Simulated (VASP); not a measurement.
# In2Ni3S2 (R-3m) in VASP: further runs, part 3 of 3

VASP 6.6.1.

### 6 Density of states, PBE

POSCAR reads:

```
In2Ni3S2                                
1.0
    2.6591827202      1.5352798593      4.4678887969
   -2.6591827202      1.5352798593      4.4678887969
    0.0000000000     -3.0705597187      4.4678887969
  In              Ni              S             
     2     3     2
Direct
     0.5000000000000000    0.5000000000000000    0.5000000000000000
     0.0000000000000000    0.0000000000000000    0.0000000000000000
     0.5000000000000000    0.0000000000000000    0.0000000000000000
     0.0000000000000000    0.5000000000000000    0.0000000000000000
     0.0000000000000000    0.0000000000000000    0.5000000000000000
     0.7215104310406915    0.7215104310406915    0.7215104310406915
     0.2784895689593156    0.2784895689593156    0.2784895689593156
```

INCAR.step1 reads:

```
PREC     = Accurate       # precision mode
ENCUT    = 520            # plane-wave cutoff, eV
EDIFF    = 1E-7           # SCF threshold, eV
ISMEAR   = 1              # smearing method
SIGMA    = 0.1            # smearing width, eV
LREAL    = F              # projectors in reciprocal space
LASPH    = T              # aspherical terms in the spheres
NELM     = 80             # most SCF steps
ALGO     = Normal         # electronic algorithm
ISIF     = 2              # what is computed and relaxed
LWAVE    = F              # write WAVECAR
LCHARG   = T              # write CHGCAR
LMAXMIX  = 4              # l up to which the mixer works
GGA      = PE             # functional
KPAR     = 2
```

KPOINTS.step1 reads:

```
regular mesh
0
Gamma
  9 9 8
```

INCAR.step2 reads:

```
PREC     = Accurate       # precision mode
ENCUT    = 520            # plane-wave cutoff, eV
EDIFF    = 1E-7           # SCF threshold, eV
ISMEAR   = -5             # smearing method
SIGMA    = 0.1            # smearing width, eV
LREAL    = F              # projectors in reciprocal space
LASPH    = T              # aspherical terms in the spheres
NELM     = 80             # most SCF steps
ALGO     = Normal         # electronic algorithm
ISIF     = 2              # what is computed and relaxed
LWAVE    = F              # write WAVECAR
LCHARG   = F              # write CHGCAR
LMAXMIX  = 4              # l up to which the mixer works
GGA      = PE             # functional
LORBIT   = 10             # projections on sites
KPAR     = 2            
NEDOS    = 2001           # points of the DOS
ICHARG   = 11             # starting density
```

KPOINTS.step2 reads:

```
regular mesh
0
Gamma
  14 14 12
```

Potentials or basis: VASP PAW PBE potentials, release 64 (In_d, Ni, S).

On the command line:

```bash
cat potpaw_PBE.64/In_d/POTCAR potpaw_PBE.64/Ni/POTCAR potpaw_PBE.64/S/POTCAR > POTCAR
cp INCAR.step1 INCAR
cp KPOINTS.step1 KPOINTS
mpirun -np 2 vasp_std > vasp.out
cp INCAR.step2 INCAR
cp KPOINTS.step2 KPOINTS
mpirun -np 2 vasp_std > vasp.out
```

OUTCAR:

```text
PREC = Accurate
   ENCUT = 520
   EDIFF = 1E-7
   ISMEAR = -5
   LREAL = F
   LASPH = T
   NELM = 80
   ISIF = 2
   GGA = PE
   LORBIT = 10
   ICHARG = 11

 ion  position               nearest neighbor table
   1  0.500  0.500  0.500-   5 2.66   5 2.66   3 2.66   3 2.66   4 2.66   4 2.66   7 2.97   6 2.97
                             2 3.80   2 3.80   2 3.80   2 3.80   2 3.80   2 3.80
   2  0.000  0.000  0.000-   3 2.71   4 2.71   4 2.71   3 2.71   5 2.71   5 2.71   7 3.16   7 3.16
                             6 3.16   6 3.16   7 3.16   6 3.16   1 3.80   1 3.80   1 3.80   1 3.80
   3  0.500  0.000  0.000-   6 2.15   7 2.15   4 2.66   4 2.66   1 2.66   1 2.66   5 2.66   5 2.66
                             2 2.71   2 2.71
   4  0.000  0.500  0.000-   6 2.15   7 2.15   3 2.66   3 2.66   1 2.66   5 2.66   1 2.66   5 2.66
                             2 2.71   2 2.71
   5  0.000  0.000  0.500-   6 2.15   7 2.15   1 2.66   1 2.66   3 2.66   4 2.66   4 2.66   3 2.66
                             2 2.71   2 2.71
   6  0.722  0.722  0.722-   5 2.15   4 2.15   3 2.15   1 2.97   2 3.16   2 3.16   2 3.16
   7  0.278  0.278  0.278-   5 2.15   4 2.15   3 2.15   1 2.97   2 3.16   2 3.16   2 3.16

  LATTYP: Found a trigonal (rhomboedric) cell.
 ALAT       =     5.4212883420
[... 1261 lines left out ...]
  --------------------------------------------------------------------------------------
  -------------------------------------------------------------------------------------
  Total        3.9415492      3.9415492      3.9293203      0.0000000     -0.0000000      0.0000000
  in kB       57.7016453     57.7016453     57.5226222      0.0000000     -0.0000000      0.0000000
  external PRESSURE =      57.6419709 kB  Pullay stress =       0.0000000 kB

 VOLUME and BASIS-vectors are now :
 -----------------------------------------------------------------------------
  energy-cutoff  :      520.00
  volume of cell :      109.44
      direct lattice vectors                 reciprocal lattice vectors
     2.659182720  1.535279859  4.467888797     0.188027696  0.108557841  0.074606453
    -2.659182720  1.535279859  4.467888797    -0.188027696  0.108557841  0.074606453
     0.000000000 -3.070559719  4.467888797     0.000000000 -0.217115682  0.074606453

 POSITION                                       TOTAL-FORCE (eV/Angst)
 -----------------------------------------------------------------------------------
      0.00000     -0.00000      6.70183        -0.000000      0.000000      0.000000
      0.00000      0.00000      0.00000        -0.000000      0.000000      0.000000
      1.32959      0.76764      2.23394         0.000000      0.000000      0.000000
     -1.32959      0.76764      2.23394         0.000000      0.000000      0.000000
      0.00000     -1.53528      2.23394        -0.000000      0.000000      0.000000
      0.00000     -0.00000      9.67089        -0.000000      0.000000     -0.294285
      0.00000     -0.00000      3.73278        -0.000000     -0.000000      0.294285
 -----------------------------------------------------------------------------------
    total drift:                               -0.000000      0.000000     -0.000000

  FREE ENERGIE OF THE ION-ELECTRON SYSTEM (eV)
  ---------------------------------------------------
  free  energy   TOTEN  =       -32.5790907931 eV

  energy  without entropy=      -32.5790907931  energy(sigma->0) =      -32.57909079

 total charge

# of ion       s       p       d       tot
------------------------------------------
    1        0.921   0.619   9.892  11.432
    2        0.895   0.582   9.889  11.367
    3        0.451   0.561   8.482   9.494
    4        0.451   0.561   8.482   9.494
    5        0.451   0.561   8.482   9.494
    6        1.344   2.355   0.000   3.698
    7        1.344   2.355   0.000   3.698
--------------------------------------------------
tot          5.858   7.593  45.228  58.678
```

OUTCAR.step1:

```text
PREC = Accurate
   ENCUT = 520
   EDIFF = 1E-7
   ISMEAR = 1
   LREAL = F
[... 1301 lines left out ...]
     -1.32959      0.76764      2.23394        -0.000000      0.000000      0.000000
      0.00000     -1.53528      2.23394         0.000000      0.000000      0.000000
      0.00000     -0.00000      9.67089         0.000000      0.000000     -0.313443
      0.00000     -0.00000      3.73278         0.000000     -0.000000      0.313443
 -----------------------------------------------------------------------------------
    total drift:                                0.000000      0.000000     -0.000000

  FREE ENERGIE OF THE ION-ELECTRON SYSTEM (eV)
  ---------------------------------------------------
  free  energy   TOTEN  =       -32.5799473757 eV

  energy  without entropy=      -32.5796189314  energy(sigma->0) =      -32.57983789
```

OSZICAR.step1:

```text
N       E                     dE             d eps       ncg     rms          rms(c)
DAV:   1     0.643677141070E+03    0.64368E+03   -0.31243E+04 14816   0.230E+03
DAV:   2     0.502771835483E+02   -0.59340E+03   -0.57878E+03 14824   0.526E+02
DAV:   3    -0.303981695724E+02   -0.80675E+02   -0.78618E+02 17256   0.209E+02
DAV:   4    -0.354101585175E+02   -0.50120E+01   -0.49650E+01 18208   0.509E+01
[... 19 lines left out ...]
DAV:  24    -0.325799522547E+02    0.11719E-04   -0.12695E-05 22960   0.198E-02    0.405E-02
DAV:  25    -0.325799504874E+02    0.17673E-05   -0.20028E-06 20328   0.766E-03    0.315E-02
DAV:  26    -0.325799478885E+02    0.25989E-05   -0.26120E-06 21888   0.816E-03    0.170E-02
DAV:  27    -0.325799474007E+02    0.48780E-06   -0.95070E-07 19144   0.451E-03    0.965E-03
DAV:  28    -0.325799473757E+02    0.25065E-07   -0.34627E-08  8728   0.133E-03
   1 F= -.32579947E+02 E0= -.32579838E+02  d E =-.328444E-03
```

It took 13 min on 2 MPI ranks of Intel Xeon 6975P-C (Granite Rapids), shared host; peak memory 2 GiB.

Results:

- Valence electrons inside the program's atomic spheres: In 11.43, 11.37; Ni 9.49; S 3.70

States per cell in windows of 1 eV (zero at the Fermi level; states under -8 eV left out):
```
from (eV)  total  Ni3_d  Ni4_d  Ni5_d  S6_p  S7_p  In2_p
     -8.0   2.83   0.06   0.06   0.06  0.19  0.19   0.02
     -7.0   2.21   0.10   0.10   0.10  0.28  0.28   0.04
     -6.0   3.05   0.20   0.20   0.20  0.39  0.39   0.05
     -5.0   5.11   0.54   0.54   0.54  0.56  0.56   0.05
     -4.0   4.88   0.78   0.78   0.78  0.42  0.42   0.09
     -3.0   9.64   2.46   2.46   2.46  0.09  0.09   0.21
     -2.0  13.09   3.66   3.66   3.66  0.26  0.26   0.06
     -1.0   3.98   0.91   0.91   0.91  0.16  0.16   0.06
      0.0   2.58   0.40   0.40   0.40  0.16  0.16   0.06
      1.0   2.34   0.26   0.26   0.26  0.13  0.13   0.11
      2.0   2.56   0.21   0.21   0.21  0.15  0.15   0.21
      3.0   2.27   0.12   0.12   0.12  0.12  0.12   0.30
      4.0   2.25   0.11   0.11   0.11  0.10  0.10   0.27
```

Caveat: the run has no spin polarisation; tetrahedron occupations give inexact forces and stress in metals.

### 7 Overview

```tsv
task	level	potentials or basis	spin	k mesh	k mesh for the DOS	occupations for the DOS	pressure (GPa)	largest force (eV/Å)
band structure	PBE	VASP PAW PBE potentials, release 64 (In_d, Ni, S)	off	9 × 9 × 8	-	-	6.0	0.31
band structure	LDA	VASP PAW LDA potentials, release 64 (In_d, Ni, S)	off	9 × 9 × 8	-	-	-3.8	0.32
band structure	r2SCAN	VASP PAW PBE potentials, release 64 (In_d, Ni, S)	off	9 × 9 × 8	-	-	2.7	0.05
band structure	PBE	VASP PAW PBE potentials, release 64 (In_d, Ni, S)	SOC, no magnetisation	6 × 6 × 5	-	-	6.0	0.31
density of states	PBE	VASP PAW PBE potentials, release 64 (In_d, Ni, S)	off	9 × 9 × 8	14 × 14 × 12	tetrahedron	-	-
```

Alike in all rows: cell as given; cutoff (eV) 520; smearing methfessel-paxton 0.1 eV.

Caveats: spin-orbit coupling is left out, which moves the levels of the heavy elements (some runs); the PAW data sets were made with another functional, which shifts forces and pressure a little (some runs); tetrahedron occupations give inexact forces and stress in metals (some runs).

Absolute energies hang on the potentials; compare differences alone.
